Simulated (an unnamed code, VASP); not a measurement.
**Cross-check of B2Ru between VASP and the unnamed code**

One calculation is typed for both programs; each brings its own data sets. How far apart do they land? The structure shown comes from an earlier run, which isn't shown and may have moved the atoms alone.

Main program and level: unnamed code; plane waves, with VASP 6.6.1 beside it; LDA.

## 1. Starting point

Symmetry: Pmmn, No. 59, orthorhombic system. Conventional cell: a = 2.822 Å, b = 4.612 Å, c = 3.999 Å, α = 90.00°, β = 90.00°, γ = 90.00°. B has 3 B at 1.80 to 1.86 Å and 4 Ru at 2.14 to 2.25 Å nearest. Ru has 8 B at 2.14 to 2.25 Å nearest. Farther neighbours are not listed.

Coordinates:

```cif
data_structure
_symmetry_space_group_name_H-M 'P 1'
_symmetry_Int_Tables_number 1
_cell_length_a 2.8216
_cell_length_b 4.6121
_cell_length_c 3.9991
_cell_angle_alpha 90.000
_cell_angle_beta 90.000
_cell_angle_gamma 90.000
_cell_volume 52.04
loop_
_atom_site_label
_atom_site_type_symbol
_atom_site_fract_x
_atom_site_fract_y
_atom_site_fract_z
_atom_site_occupancy
B1 B 0.00000 0.80442 0.36268 1
B2 B 0.00000 0.19558 0.36268 1
B3 B 0.50000 0.30442 0.63732 1
B4 B 0.50000 0.69558 0.63732 1
Ru5 Ru 0.00000 0.00000 0.84837 1
Ru6 Ru 0.50000 0.50000 0.15163 1
```

## 2. The unnamed code: elastic constants, LDA

The unnamed code runs on its default PAW (the set named soft_2) files.

Elastic constants are differences of stresses under small strains, so they test the stress and the mesh.

Contents of input.yaml:

```yaml
crystal:
  lattice:
    - [2.8216124772, 0.0, 0.0]
    - [0.0, 4.6121236683, 0.0]
    - [0.0, 0.0, 3.9991057173]
  atoms:
    - { symbol: B, position: [0.0, 0.8044174718, 0.3626715674] }
    - { symbol: B, position: [0.0, 0.1955825282, 0.3626715674] }
    - { symbol: B, position: [0.5, 0.3044174718, 0.6373284326] }
    - { symbol: B, position: [0.5, 0.6955825282, 0.6373284326] }
    - { symbol: Ru, position: [0.0, 0.0, 0.8483695588] }
    - { symbol: Ru, position: [0.5, 0.5, 0.1516304412] }
kpoints:
  mp_grid: { grid: [6, 4, 4] }
hamiltonian:
  xc: lda
scf:
  occupations: { method: gaussian, width: 0.1 }
output:
  forces: true
  stress: true
  eigenvalues: true
elastic:
  mode: relaxed_ion
  stencil: two_point
```

Run with:

```
$ dft run input.yaml --threads 8 --pin off --max-ram 16384MiB --backend cpu --events-out ev --progress --plain --runs-dir out
```

Numbers of over 12 decimals in the logs are rounded to 6 here.

Log:

```text
Engine: dft, aarch64-unknown-linux-gnu
Pseudopotentials: kind: paw
Pseudopotential: B, paw, valence charge 3, recommended cutoff 420 eV (normal), B.paw
Pseudopotential: Ru, paw, valence charge 16, recommended cutoff 420 eV (normal), Ru.paw
Functional definition: SPW92
  exchange = slater_x
  correlation = pw_c
Crystal: 6 atoms, lattice volume = 52.043 Å³
Basis set: ecut = 420 eV, 1003 PW (Γ)
Bands: 28, of which v1, the nominal top of the filled ones, is band 22 counted from 1 (21 counted from 0)
Symmetry: 8 space group operations
Space group: Pmmn (ITA 59), of the structure as read, at distance tolerance 3.7e-5 Å
k-points: 36 of 96
Non-local potential: B, projectors of the file, l = 0: 2, l = 1: 2, l = 2: 1
Non-local potential: Ru, projectors of the file, l = 0: 3, l = 1: 2, l = 2: 2, l = 3: 1
PAW form: soft (Blöchl's): semilocal exchange-correlation on the pseudo side does not see the compensation charge
PAW frozen core: B, regenerated for the run's functional, and the local potential with it (the file was generated under x = pbe(κ = 0.804, μ = 0.219515), c = pbe(β = 0.066725))
PAW frozen core: Ru, regenerated for the run's functional, and the local potential with it (the file was generated under x = pbe(κ = 0.804, μ = 0.219515), c = pbe(β = 0.066725))
PAW one-centre angular grid: B, 110 points (default); XC on 64 Gauss nodes
PAW one-centre angular grid: Ru, 590 points (default); XC on 64 Gauss nodes
Initial density: superposition of atomic densities (neutral atoms: chi_scale 0, normalization atom), corrected by the library's trained network
Initial wavefunctions: pseudopotential atomic-orbital guess
Functional: x = slater, c = lda
SCF iter   1: F=—  HF=-12117.549097 eV  |F-HF|=—  |Δ(HF+E_count)|=         —  Δρ=8.14e-3  dr2=1.28e-2  ethr=1.77e-3  ⟨swp⟩=5.6  Hψ=4194  notcnv=0
preconditioner: auto → none  [insulator: Δε(μ)=0.121 eV  Ē_g=8.594 eV  σ=0.100 eV  W_gap=0.59  n_scr=14 (ndim 8)  ℏωp=27.2 eV  f_vac=0.000  D(μ)=0.62/eV (n_scr^D=2)  ε∞_Penn≈11.0]
SCF iter   2: F=—  HF=-12117.546367 eV  |F-HF|=—  |Δ(HF+E_count)|=   2.73e-3  Δρ=3.44e-3  dr2=1.58e-3  ethr=2.90e-5  ⟨swp⟩=2.4  Hψ=1963  notcnv=0
SCF iter   3: F=—  HF=-12117.546213 eV  |F-HF|=—  |Δ(HF+E_count)|=   1.54e-4  Δρ=6.72e-4  dr2=6.03e-5  ethr=3.59e-6  ⟨swp⟩=1.8  Hψ=1359  notcnv=0
SCF iter   4: F=—  HF=-12117.546217 eV  |F-HF|=—  |Δ(HF+E_count)|=   4.26e-6  Δρ=1.16e-4  dr2=9.53e-6  ethr=1.37e-7  ⟨swp⟩=2.0  Hψ=1459  notcnv=0
SCF iter   5: F=—  HF=-12117.546219 eV  |F-HF|=—  |Δ(HF+E_count)|=   1.65e-6  Δρ=3.09e-5  dr2=2.26e-7  ethr=2.17e-8  ⟨swp⟩=2.0  Hψ=1467  notcnv=0
SCF iter   6: F=—  HF=-12117.546216 eV  |F-HF|=—  |Δ(HF+E_count)|=   2.63e-6  Δρ=7.16e-6  dr2=8.82e-9  ethr=5.13e-10  ⟨swp⟩=2.4  Hψ=1604  notcnv=0
SCF iter   7: F=—  HF=-12117.546216 eV  |F-HF|=—  |Δ(HF+E_count)|=  6.06e-10  Δρ=6.16e-7  dr2=7.53e-11  ethr=2.00e-11  ⟨swp⟩=2.4  Hψ=1692  notcnv=0
SCF iter   8: F=—  HF=-12117.546216 eV  |F-HF|=—  |Δ(HF+E_count)|=  5.46e-12  Δρ=9.85e-8  dr2=1.62e-12  ethr=1.71e-13 (applied; sched 1.00e-12)  ⟨swp⟩=2.3  Hψ=1637  notcnv=0  defer=2
SCF iter   9: F=-12117.546216 eV  HF=-12117.546216 eV  |F-HF|=3.64e-12  |Δ(HF+E_count)|=  3.64e-12  Δρ=1.30e-8  dr2=5.81e-14  ethr=1.00e-12  ⟨swp⟩=7.8  Hψ=4141  notcnv=0
SCF 1 converged in 9 iterations: F = -12117.546216 eV  dr2 = 5.81e-14
  greatest PAW one-centre occupation: 0.999 electrons in one spin orbital (limit 2), on the Ru atom at site 5 (counted from 0), in its partial waves of l = 0
relax step   1: F+E_penalty+E_count = -12117.54621647 eV  Δ(F+E_penalty+E_count) = +0.000e0 eV  max|allowed force component| = 2.808e-4 eV/Å  Δτ_max = 0.0000 Å  (9 SCF iters, accepted)
Initial density: handed on by an earlier stage of this run
Initial wavefunctions: pseudopotential atomic-orbital guess (no wavefunctions were taken with the density)
iter 1 solved again at ethr=1.25e-7 eV; its pass at ethr=3.10e-3 eV (dr2=5.49e-5 eV) is discarded
[...]
preconditioner: auto → Kerker (q_TF=auto, 2.653 Å⁻¹)  [metal: Δε(μ)=0.093 eV  Ē_g=8.594 eV  σ=0.100 eV  W_gap=0.48  n_scr=14 (ndim 8)  ℏωp=27.2 eV  f_vac=0.000  D(μ)=0.74/eV (n_scr^D=4)]
[...]
relax step   3: F+E_penalty+E_count = -12117.54607869 eV  Δ(F+E_penalty+E_count) = -9.477e-10 eV  max|allowed force component| = 1.788e-5 eV/Å  Δτ_max = 0.0000 Å  (9 SCF iters, accepted)
[...]
SCF iter   1: F=—  HF=-12117.546079 eV  |F-HF|=—  |Δ(HF+E_count)|=         —  Δρ=1.56e-10  dr2=4.74e-18  ethr=1.00e-12  ⟨swp⟩=2.0  Hψ=5457  notcnv=0
iter 2 did not close the SCF: its close was put off for the readings that it lacked (scf_convergence_deferred on its scf_iter line)
SCF iter   2: F=-12117.546079 eV  HF=-12117.546079 eV  |F-HF|=0.00e0  |Δ(HF+E_count)|=  1.82e-12  Δρ=6.73e-11  dr2=6.46e-19  ethr=2.27e-16 (applied; sched 1.00e-12)  ⟨swp⟩=2.1  Hψ=2112  notcnv=0
iter 3 did not close the SCF: its close was put off for the readings that it lacked (scf_convergence_deferred on its scf_iter line)
SCF iter   3: F=-12117.546079 eV  HF=-12117.546079 eV  |F-HF|=0.00e0  |Δ(HF+E_count)|=  1.82e-12  Δρ=4.77e-11  dr2=3.16e-19  ethr=2.27e-16 (applied; sched 1.00e-12)  ⟨swp⟩=1.0  Hψ=1176  notcnv=0
[...]
E_xc         = -511.253851
  E_vxc        = -635.655645  (∫ρ·V_xc dr)
  E_paw        = -6972.835404  (= ΣΔE_a)
  E_vpaw       = -461.419860  (= ΣTr[D̂ρ^β])
  E_aug_tail   = -0.000509  (compensation charges beyond the density's cutoff)
  E_ewald      = -4407.704882
  E_core_change = 1.326707  (= ΣΔE_core)
  E_smearing   = -0.003687  (= −TS)
  E_closure    = 0.000000  (closes the sum)
  Σ components = -12117.546216   (vs F -12117.546216, Δ=0.00e0)
--- Forces (eV/Å), atoms counted from 1 ---
  atom   1  B      0.00000000     0.00000460    -0.00000349
  atom   2  B     -0.00000000    -0.00000460    -0.00000349
  atom   3  B      0.00000000     0.00000460     0.00000349
  atom   4  B     -0.00000000    -0.00000460     0.00000349
  atom   5  Ru     0.00000000    -0.00000000     0.00000136
  atom   6  Ru    -0.00000000     0.00000000    -0.00000136
  max |Σ_I F_I| component: 4.24e-22 eV/Å
--- Stress (GPa, compression-positive) ---
       -0.002118       0.000000       0.000000
        0.000000      -0.001204       0.000000
        0.000000       0.000000      -0.001221
  P = ⅓ Tr σ = -0.0015 GPa (-0.015 kbar)
--- Band table (eV; the first three rows and the last of 36) ---
  k-point 0: bands = [... 18 lower, 15.0170, 15.8810, 16.3516, 16.9622, 18.2084, 20.0712, 22.2979, 22.4072, ... 2 higher]
  k-point 1: bands = [... 18 lower, 14.4522, 16.0393, 16.3612, 16.4553, 18.9636, 19.4504, 21.0334, 22.3449, ... 2 higher]
  k-point 2: bands = [... 18 lower, 15.4624, 15.6065, 16.2332, 16.2485, 17.5434, 18.9450, 21.1135, 22.2963, ... 2 higher]
  k-point 35: bands = [... 18 lower, 14.8584, 14.8584, 15.6239, 15.6239, 19.1716, 19.1716, 19.2572, 19.2572, ... 2 higher]
--- Elastic constants: 6 strain directions × 2 members + reference (group order 8) ---
  dense FFT box of the reference and of every strained cell: 20×32×27
  strains applied: 11, 22, 33, 23, 13, 12; error gains: componentwise 1.00 (the most a stress slope's error grows in a printed constant), spectral 1.00 (1 for all six strains in a standard setting)
  reference relaxed by the batch: 4 steps; max|allowed force component| 2.81e-4 eV/Å at the deck's positions, 4.60e-6 at the last accepted step, 4.60e-6 by the solve of record
  largest displacement 1.7e-5 Å; the constants are those of the deck's cell at these positions:
  atoms:
    - { symbol: B, position: [0, 0.804419, 0.362675] }
    - { symbol: B, position: [0, 0.195581, 0.362675] }
    - { symbol: B, position: [0.500000, 0.304419, 0.637325] }
    - { symbol: B, position: [0.500000, 0.695581, 0.637325] }
    - { symbol: Ru, position: [0, 0, 0.848370] }
    - { symbol: Ru, position: [0.500000, 0.5, 0.151630] }
  C = ∂σ_k/∂η_j (tension-positive GPa; Voigt order 11 22 33 23 13 12):
       524.832    192.267    138.860      0.000      0.000     -0.000
       192.127    588.431    165.578     -0.000      0.000     -0.000
       138.819    165.498    776.068     -0.000      0.000     -0.000
         0.000      0.000      0.000    245.821      0.000      0.000
        -0.000     -0.000     -0.000      0.000    104.640     -0.000
        -0.000      0.000     -0.000     -0.000      0.000    195.501
  reference stress σ⁰ (GPa):      0.002      0.001      0.001     -0.000     -0.000     -0.000
  C* (energy form; C + prestress term) asymmetry max|C*_kj − C*_jk| = 1.410e-1 GPa — a small one proves nothing (zero by symmetry where the batch's group is 432, −43m or m−3m); a large one is finite-difference/SCF noise where every solve meets its electron count
  moduli (Voigt/Reuss/Hill, GPa): K = 320.28/314.77/317.53   G = 202.04/179.57/190.81   E = 476.90   ν = 0.250
  mechanically stable: yes (min eigenvalue of sym C = 104.64 GPa)
  strain η (Voigt 11):  stress-route row diagonal C_11 = 524.83 GPa, energy-path curvature d²(F+E_count+ΔE)/dδ²/Ω₀ = 525.04 GPa
         δ    σ_11 (GPa)             F (eV)   n_scf  n_hpsi   n_pw
    -2.000e-3      -1.0581      -12117.5458853       6   12123   1030   relax 4 steps, max|allowed force component| 1.03e-6 eV/Å
     2.000e-3       1.0412      -12117.5458758       6   12128   1042   relax 3 steps, max|allowed force component| 5.52e-6 eV/Å
  strain η (Voigt 22):  stress-route row diagonal C_22 = 588.43 GPa, energy-path curvature d²(F+E_count+ΔE)/dδ²/Ω₀ = 588.48 GPa
         δ    σ_22 (GPa)             F (eV)   n_scf  n_hpsi   n_pw
    -2.000e-3      -1.1786      -12117.5458396       6   12145   1030   relax 3 steps, max|allowed force component| 3.20e-5 eV/Å
     2.000e-3       1.1751      -12117.5457867       6   12133   1032   relax 3 steps, max|allowed force component| 6.14e-7 eV/Å
  strain η (Voigt 33):  stress-route row diagonal C_33 = 776.07 GPa, energy-path curvature d²(F+E_count+ΔE)/dδ²/Ω₀ = 776.70 GPa
         δ    σ_33 (GPa)             F (eV)   n_scf  n_hpsi   n_pw
    -2.000e-3      -1.5619      -12117.5457771       6   12124   1032   relax 4 steps, max|allowed force component| 1.54e-6 eV/Å
     2.000e-3       1.5424      -12117.5457022       6   12131   1032   relax 3 steps, max|allowed force component| 2.60e-5 eV/Å
  strain η (Voigt 23):  stress-route row diagonal C_44 = 245.82 GPa, energy-path curvature d²(F+E_count+ΔE)/dδ²/Ω₀ = 245.98 GPa
         δ    σ_23 (GPa)             F (eV)   n_scf  n_hpsi   n_pw
    -2.000e-3      -0.4916      -12117.5460578       6   13475   1032   relax 5 steps, max|allowed force component| 4.13e-6 eV/Å
     2.000e-3       0.4916      -12117.5460578       6   13482   1032   relax 5 steps, max|allowed force component| 1.02e-5 eV/Å
  strain η (Voigt 13):  stress-route row diagonal C_55 = 104.64 GPa, energy-path curvature d²(F+E_count+ΔE)/dδ²/Ω₀ = 104.73 GPa
         δ    σ_13 (GPa)             F (eV)   n_scf  n_hpsi   n_pw
    -2.000e-3      -0.2093      -12117.5461416       6   14300   1032   relax 5 steps, max|allowed force component| 7.12e-6 eV/Å
     2.000e-3       0.2093      -12117.5461416       6   14300   1032   relax 4 steps, max|allowed force component| 1.45e-5 eV/Å
  strain η (Voigt 12):  stress-route row diagonal C_66 = 195.50 GPa, energy-path curvature d²(F+E_count+ΔE)/dδ²/Ω₀ = 195.60 GPa
         δ    σ_12 (GPa)             F (eV)   n_scf  n_hpsi   n_pw
    -2.000e-3      -0.3910      -12117.5460787       6   14170   1034   relax 3 steps, max|allowed force component| 3.55e-6 eV/Å
     2.000e-3       0.3910      -12117.5460787       6   14157   1034   relax 3 steps, max|allowed force component| 1.79e-5 eV/Å
[key lines of the parts left out:]
SCF converged after 14 iterations
Free energy (F): -12117.546216 eV
Fermi energy:    18.142795 eV
```

Elapsed: 31 s, on 8 threads of Arm Neoverse V1, shared host; peak memory 0.45 GiB.

In the SCF lines HF is the Harris–Foulkes energy and dr2 the Hartree energy of the density residual, in eV; the loop may stop once dr2 is under the threshold and the program's other checks hold. Hψ counts applications of the Hamiltonian.

(Continued in part 2 of 2.)

[Lines on the potential files, build, host, timing and source positions are cut from VASP's logs without a mark.]

[Logs are printed without paths, hosts, clocks, repeated set-up lines and the standing remarks that a program may print on its own settings, such as how far it seeks lower states.]

[Hosts, paths, dates, database ids (printed as entryN), source tags and the programs' standing remarks are cut or masked in the printed files.]

[VASP runs that did not converge can be left out without a line of their own.]
